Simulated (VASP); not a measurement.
# Ta18N18F (a cell with a defect) in VASP: further runs

Ta18N18F (a cell with a defect) is run at these levels: PBEsol; tasks: single point.

Everything below comes from runs of VASP 6.6.1. Logs are shortened: lines on timing, memory, paths and dates and some standing lists are left out, and cuts for length are marked.

## Step 1: The cell of the first run

The cell holds a defect, 37 atoms: a = 8.969 Å, b = 8.969 Å, c = 5.792 Å, α = 90.00°, β = 90.00°, γ = 120.00°.

## Step 2: Single point, PBEsol

Contents of INCAR:

```
PREC = Accurate ; ENCUT = 520
EDIFF = 1E-6 ; ISMEAR = 1
SIGMA = 0.1 ; LREAL = Auto
LASPH = True ; NELM = 80
ALGO = Normal ; ISIF = 2
LWAVE = False ; LCHARG = True
GGA = PS ; LELF = True
LVHAR = True ; NBANDS = 172
LUSENCCL = False
```

Contents of KPOINTS:

```
regular mesh
0
Gamma
  3 3 4
```

Contents of POSCAR:

```
Ta18N18F
1.0
    7.7675072900      4.4845723700      0.0000000000
   -7.7675072400      4.4845724600      0.0000000000
    0.0000000000      0.0000000000      5.7917586500
Ta N F
18 18 1
Direct
   -0.0106912600      0.0115452400     -0.0371716100
    0.3331196500      0.6677355000     -0.0021479000
    0.6662511800      0.3346076100      0.0003709600
    0.0028386900      0.6625280400      0.2501365000
    0.3403874100      0.3419087100      0.2501383600
    0.6667893100      0.0006983300      0.2501370800
    0.0001564100      0.3340667500      0.2501372600
    0.3383266600     -0.0019847300      0.2501365700
    0.6589481600      0.6604688500      0.2501382700
   -0.0106878100      0.0115417400      0.5374179900
    0.3331174700      0.6677386500      0.5024238000
    0.6662495700      0.3346035700      0.4999305900
   -0.0002025200      0.6635886200      0.7501443000
    0.3338023500      0.3344092200      0.7501394000
    0.6654766200     -0.0008797100      0.7501356900
    0.0017347500      0.3353800300      0.7501354000
    0.3372663600      0.0010566600      0.7501443400
    0.6664475700      0.6670536900      0.7501396200
    0.1341837500      0.8666698900     -0.0276038200
    0.4640886300      0.5367678700     -0.0046180900
    0.7979480800      0.2029078800     -0.0018525200
    0.0707562200      0.5350663100      0.0012928000
    0.4026679300      0.2019133500      0.0023784900
    0.7325794500      0.8659341000      0.0020905000
    0.1349203400      0.2682760300      0.0020903100
    0.4657895700      0.9300986000      0.0012930200
    0.7989432700      0.5981892100      0.0023785500
    0.1341914300      0.8666623600      0.5278796000
    0.4640875400      0.5367694000      0.5048961400
    0.7979485800      0.2029063000      0.5021263100
    0.0707522600      0.5350638800      0.4989844100
    0.4026667900      0.2019111900      0.4979002000
    0.7325822600      0.8659317900      0.4981824500
    0.1349226000      0.2682729900      0.4981826400
    0.4657924400      0.9301030300      0.4989844900
    0.7989434400      0.5981874000      0.4979000600
    0.0521276000     -0.0512798300      0.2501196900
```

Potentials or basis: VASP PAW PBE potentials, release 64 (Ta_pv, N, F).

The run is started by

```bash
$ cat potpaw_PBE.64/Ta_pv/POTCAR potpaw_PBE.64/N/POTCAR potpaw_PBE.64/F/POTCAR > POTCAR
$ mpirun -np 1 vasp_std > vasp.out
```

OUTCAR:

```text
PREC = Accurate
   ENCUT = 520
   EDIFF = 1E-6
   ISMEAR = 1
   LREAL = Auto
   LASPH = True
   NELM = 80
   ISIF = 2
   GGA = PS

 ion  position               nearest neighbor table
   1  0.989  0.012  0.963-  37 1.93  24 2.01  25 2.01  19 2.25  10 2.46  15 3.11  16 3.11  18 3.24
                            14 3.24   6 3.30   7 3.30  10 3.33  13 3.40  17 3.40   9 3.48   5 3.48
   2  0.333  0.668  0.998-  20 2.03  26 2.04  22 2.04  11 2.87  11 2.92   8 3.28   4 3.28   5 3.30
                             9 3.30  17 3.30  13 3.30  16 3.30  15 3.30  14 3.32  18 3.32   7 3.33
   3  0.666  0.335  0.000-  21 2.05  27 2.05  23 2.05  12 2.89  12 2.90   9 3.29   5 3.29  13 3.31
                            17 3.31   4 3.31   8 3.31  18 3.31  14 3.31   7 3.33   6 3.33  16 3.34
   4  0.003  0.663  0.250-  22 2.11  31 2.11  27 2.16  36 2.16  28 2.27  19 2.27  37 2.38  13 2.90
                            13 2.90   7 2.93   8 3.01   9 3.08  11 3.28   2 3.28   3 3.31  12 3.31
   5  0.340  0.342  0.250-  20 2.13  29 2.13  23 2.16  32 2.16  34 2.16  25 2.16   9 2.86  14 2.90
                            14 2.90   7 3.02   8 3.08   3 3.29  12 3.29   2 3.30  11 3.30  10 3.48
   6  0.667  0.001  0.250-  24 2.14  33 2.14  26 2.14  35 2.14  30 2.16  21 2.16  15 2.90  15 2.90
                             8 2.93   7 2.99   9 3.02  10 3.30   1 3.30   2 3.33  11 3.33   3 3.33
   7  0.000  0.334  0.250-  25 2.14  34 2.14  31 2.14  22 2.14  30 2.16  21 2.16  16 2.90  16 2.90
                             4 2.93   6 2.99   5 3.02  10 3.30   1 3.30   2 3.33  11 3.33   3 3.33
   8  0.338  0.998  0.250-  26 2.11  35 2.11  23 2.16  32 2.16  28 2.27  19 2.27  37 2.38  17 2.90
                            17 2.90   6 2.93   4 3.01   5 3.08  11 3.28   2 3.28   3 3.31  12 3.31
   9  0.659  0.660  0.250-  20 2.13  29 2.13  27 2.16  36 2.16  33 2.16  24 2.16   5 2.86  18 2.90
[... 22 lines left out ...]
  22  0.071  0.535  0.001-   2 2.04   4 2.11  13 2.14   7 2.14  16 2.14
  23  0.403  0.202  0.002-   3 2.05   5 2.16  14 2.16  17 2.16   8 2.16
  24  0.733  0.866  0.002-   1 2.01   6 2.14  18 2.15  15 2.15   9 2.16
[... 10 lines left out ...]
  35  0.466  0.930  0.499-  11 2.04   8 2.11  17 2.14   6 2.14  15 2.14
  36  0.799  0.598  0.498-  12 2.05   9 2.16  18 2.16  13 2.16   4 2.16
  37  0.052  0.949  0.250-   1 1.93  10 1.93   4 2.38   8 2.38

  LATTYP: Found a hexagonal cell.
 ALAT       =     8.9691448222
 C/A-ratio  =     0.6457425724

  Lattice vectors:

 A1 = (   7.7675072900,   4.4845723700,   0.0000000000)
 A2 = (  -7.7675072400,   4.4845724600,   0.0000000000)
 A3 = (   0.0000000000,   0.0000000000,   5.7917586500)

Analysis of symmetry for initial positions (statically):
=====================================================================
 Subroutine PRICEL returns:
 Original cell was already a primitive cell.

 Routine SETGRP: Setting up the symmetry group for a
 hexagonal supercell.

 Subroutine GETGRP returns: Found  1 space group operations
 (whereof  1 operations were pure point group operations)
 out of a pool of 24 trial point group operations.

The static configuration has the point symmetry C_1 .

Analysis of symmetry for dynamics (positions and initial velocities):
=====================================================================
 Subroutine PRICEL returns:
 Original cell was already a primitive cell.

 Routine SETGRP: Setting up the symmetry group for a
 hexagonal supercell.

 Subroutine GETGRP returns: Found  1 space group operations
 (whereof  1 operations were pure point group operations)
 out of a pool of 24 trial point group operations.

The dynamic configuration has the point symmetry C_1 .

 Subroutine INISYM returns: Found  1 space group operations
 (whereof  1 operations are pure point group operations),
 and found     1 'primitive' translations

----------------------------------------------------------------------------------------

                                     Primitive cell

  volume of cell :     403.4996

  direct lattice vectors                    reciprocal lattice vectors
     7.767507290  4.484572370  0.000000000     0.064370716  0.111493349 -0.000000000
    -7.767507240  4.484572460  0.000000000    -0.064370715  0.111493350  0.000000000
     0.000000000  0.000000000  5.791758650     0.000000000 -0.000000000  0.172659128

  length of vectors
     8.969144822  8.969144824  5.791758650     0.128741431  0.128741431  0.172659128

  position of ions in fractional coordinates (direct lattice)
     0.989308740  0.011545240  0.962828390
     0.333119650  0.667735500  0.997852100
     0.666251180  0.334607610  0.000370960
     0.002838690  0.662528040  0.250136500
     0.340387410  0.341908710  0.250138360
     0.666789310  0.000698330  0.250137080
[... 29 lines left out ...]
     0.798943440  0.598187400  0.497900060
     0.052127600  0.948720170  0.250119690
[... 53 lines left out ...]
    -0.021456905  0.037164450  0.000000000     0.000000000  0.333333333  0.000000000
     0.000000000 -0.000000000  0.043164782     0.000000000  0.000000000  0.250000000

  Length of vectors
     0.042913810  0.042913810  0.043164782

  Shift w.r.t. Gamma in fractional coordinates (k-lattice)
     0.000000000  0.000000000  0.000000000

 Subroutine IBZKPT returns following result:
 ===========================================

 Found     19 irreducible k-points:

 Following reciprocal coordinates:
            Coordinates               Weight
  0.000000  0.000000  0.000000      1.000000
  0.333333  0.000000  0.000000      2.000000
  0.000000  0.333333  0.000000      2.000000
 -0.333333  0.333333  0.000000      2.000000
  0.333333  0.333333  0.000000      2.000000
  0.000000  0.000000  0.250000      2.000000
[... 11 lines left out ...]
 -0.333333  0.333333  0.500000      2.000000
  0.333333  0.333333  0.500000      2.000000
   k-points           NKPTS =     19   k-points in BZ     NKDIM =     19   number of bands    NBANDS=    172
   number of dos      NEDOS =    301   number of ions     NIONS =     37
   total plane-waves  NPLWV = 235200
   dimension x,y,z NGX =    70 NGY =   70 NGZ =   48
   dimension x,y,z NGXF=   140 NGYF=  140 NGZF=   96
   ions per type =              18  18   1
   NGX,Y,Z   is equivalent  to a cutoff of  12.97, 12.97, 13.78 a.u.
   NGXF,Y,Z  is equivalent  to a cutoff of  25.95, 25.95, 27.56 a.u.
 SYSTEM =  unknown system
   PREC   = accura    normal or accurate (medium, high low for compatibility)
   ISTART =      0    job   : 0-new  1-cont  2-samecut
   ICHARG =      2    charge: 1-file 2-atom 10-const
   ISPIN  =      1    spin polarized calculation?
   LNONCOLLINEAR =      F non collinear calculations
   LSORBIT =      F    spin-orbit coupling
   LASPH  =      T    aspherical Exc in radial PAW
   ENCUT  =  520.0 eV  38.22 Ry    6.18 a.u.  16.68 16.68 10.77*2*pi/ulx,y,z
   NELM   =     80;   NELMIN=  2; NELMDL= -5     # of ELM steps
   EDIFF  = 0.1E-05   stopping-criterion for ELM
   LREAL  =      T    real-space projection
   EDIFFG = 0.1E-04   stopping-criterion for IOM
   NSW    =      0    number of steps for IOM
   IBRION =     -1    ionic relax: 0-MD 1-quasi-New 2-CG
   NFREE  =      0    steps in history (QN), initial steepest desc. (CG)
   ISIF   =      2    stress and relaxation
   ISYM   =      2    0-nonsym 1-usesym 2-fastsym
   POTIM  = 0.5000    time-step for ionic-motion
   TEBEG  =    0.0;   TEEND  =   0.0 temperature during run
   PSTRESS=    0.0 pullay stress
   NELECT =     295.0000    total number of electrons
   NUPDOWN=      -1.0000    fix difference up-down
   EMIN   =  10.00;   EMAX   =-10.00  energy-range for DOS
   EFERMI =   0.00;   METHOD = LEGACY
   ISMEAR =     1;   SIGMA  =   0.10  broadening in eV -4-tet -1-fermi 0-gaus
   EFERMI_NEDOS =   21; number of points for ismear=-14 and -15
   IALGO  =     38    algorithm
   IMIX   =      4    mixing-type and parameters
     AMIX     =   0.40;   BMIX     =  1.00
     AMIX_MAG =   1.60;   BMIX_MAG =  1.00
  volume/ion in A,a.u.               =      10.91        73.59
  Fermi-wavevector in a.u.,A,eV,Ry     =   1.474804  2.786976 29.593328  2.175048
  Thomas-Fermi vector in A             =   2.589531
   LORBIT       =      0    0 simple, 1 ext, 2 COOP (PROOUT), +10 PAW based schemes
   GGA     = PS    functional components
   LHFCALC =     F    Hartree Fock is set to
   AEXX    =    0.0000 exact exchange contribution
   IVDW    =     0    specifies the selected vdW correction
   LEPSILON=     F    determine dielectric tensor
   LRPA    =     F    only Hartree local field effects (RPA)
 non-spin polarized calculation
 Methfessel and Paxton  Order N= 1 SIGMA  =   0.10
  energy-cutoff  :      520.00
  volume of cell :      403.50
 maximum number of plane-waves:     10877
 NGX is ok and might be reduce to    70
   NGX = 33   NGY = 33   NGZ = 21

 number of electron     294.9999997 magnetization

 Free energy of the ion-electron system (eV)
  ---------------------------------------------------
  ext. energy  EPLUGINS =         0.00000000
  ---------------------------------------------------
  free energy    TOTEN  =      -427.64294103 eV

  energy without entropy =     -427.64196645  energy(sigma->0) =     -427.64261617

 E-fermi :   8.3954     XC(G=0): -13.3013

 val. band max:        8.3556102495   @ k =   0.3333   0.3333   0.5000
 cond. band min:       8.4139573017   @ k =   0.3333   0.3333   0.5000
 fundamental gap:      0.0583470522
 Fermi energy:         8.3954016731

 k-point     1 :       0.0000    0.0000    0.0000
  band No.  band energies     occupation
      1     -28.0382      2.00000
      2     -27.9692      2.00000
      3     -27.9547      2.00000
      4     -27.9379      2.00000
      5     -27.9282      2.00000
      6     -27.8672      2.00000
[... 3067 lines left out ...]
    158       9.6080     -0.00000
    159       9.9002     -0.00000
 [bands above 159 left out]

------------------------ aborting loop because EDIFF is reached ----------------------------------------

  FORCE on cell =-STRESS in cart. coord.  units (eV):
  Direction    XX          YY          ZZ          XY          YZ          ZX
  --------------------------------------------------------------------------------------
  -------------------------------------------------------------------------------------
  Total       14.8692007     16.0468926     41.4038877     -0.0018203     -0.0002819     -0.0019568
  in kB       59.0411823     63.7174471    164.4025476     -0.0072279     -0.0011192     -0.0077698
  external PRESSURE =      95.7203923 kB  Pullay stress =       0.0000000 kB

 VOLUME and BASIS-vectors are now :
 -----------------------------------------------------------------------------
  energy-cutoff  :      520.00
  volume of cell :      403.50
      direct lattice vectors                 reciprocal lattice vectors
     7.767507290  4.484572370  0.000000000     0.064370716  0.111493349 -0.000000000
    -7.767507240  4.484572460  0.000000000    -0.064370715  0.111493350  0.000000000
     0.000000000  0.000000000  5.791758650     0.000000000 -0.000000000  0.172659128

 POSITION                                       TOTAL-FORCE (eV/Angst)
 -----------------------------------------------------------------------------------
      7.59479      4.48840      5.57647         0.015722      0.000569     -0.103864
     -2.59913      4.48841      5.77932         0.004823     -0.000363      0.150736
      2.57604      4.48842      0.00215        -0.061944      0.000273      0.108033
     -5.12414      2.98389      1.44873        -0.119050     -0.098730      0.000218
     -0.01182      3.05981      1.44874         0.069520      0.112980     -0.000143
      5.17387      2.99340      1.44873        -0.051641     -0.148861     -0.000106
[... 29 lines left out ...]
      1.55937      6.26553      2.88372         0.062076     -0.010231      0.004722
     -6.96429      4.48837      1.44863         0.015999     -0.000068      0.001626
 -----------------------------------------------------------------------------------
    total drift:                               -0.002900      0.000828     -0.002134

  FREE ENERGIE OF THE ION-ELECTRON SYSTEM (eV)
  ---------------------------------------------------
  free  energy   TOTEN  =      -427.6429410265 eV

  energy  without entropy=     -427.6419664476  energy(sigma->0) =     -427.64261617
```

It took 12 min on 1 × NVIDIA H100 80GB with 1 thread of AMD EPYC 7R13 (Zen 3), shared host; peak memory 2.1 GiB.

Results:

```yaml
Free_energy: -427.6429 eV
Pressure: 9.6 GPa
Largest_force: 0.163 eV/Å
Band_gap_on_the_k_mesh: zero (an odd number of electrons rules out a gap without spin polarisation)
```

Forces in eV/Å, atoms in the order of the input:
```
Ta   0.016  0.001 -0.104
Ta   0.005  0.000  0.151
Ta  -0.062  0.000  0.108
Ta  -0.119 -0.099  0.000
Ta   0.070  0.113  0.000
Ta  -0.052 -0.149  0.000
Ta  -0.050  0.149  0.000
Ta  -0.118  0.100  0.001
Ta   0.069 -0.115  0.000
Ta   0.016  0.001  0.105
Ta   0.005  0.000 -0.150
Ta  -0.062  0.001 -0.110
Ta  -0.074  0.006 -0.001
Ta   0.037  0.157  0.000
Ta  -0.012  0.033  0.000
Ta  -0.013 -0.033  0.000
Ta  -0.075 -0.005 -0.001
Ta   0.037 -0.158  0.000
N   -0.012  0.000  0.075
N   -0.024  0.000 -0.138
N   -0.038  0.000  0.041
N    0.059  0.005  0.015
N    0.062  0.010 -0.004
N    0.009  0.025  0.041
N    0.009 -0.025  0.041
N    0.059 -0.006  0.015
N    0.062 -0.010 -0.004
N   -0.015  0.000 -0.077
N   -0.024  0.000  0.138
N   -0.038  0.000 -0.041
N    0.059  0.006 -0.015
N    0.062  0.010  0.005
N    0.008  0.025 -0.041
N    0.008 -0.025 -0.041
N    0.059 -0.006 -0.015
N    0.062 -0.010  0.005
F    0.016  0.000  0.002
```

Levels at points of the mesh, in eV from the Fermi level:
```
           k point  band 144  band 145  band 146  band 147  band 148  band 149  band 150  band 151
(0.00, 0.00, 0.00)     -1.61     -1.16     -0.96     -0.44     -0.34      0.72      0.77      1.29
(0.00, 0.00, 0.50)     -1.59     -1.16     -1.05     -0.29      0.09      0.13      0.38      0.83
```

Caveat: the PAW data sets were made with another functional, which shifts forces and pressure a little; spin-orbit coupling is left out, which moves the levels of the heavy elements; an odd number of electrons without spin polarisation forces a metal; a magnetic or distorted state may lie lower.

[end of part 1 of 2]

The gap in the log of VASP goes by the Fermi energy; the results here count the filled bands.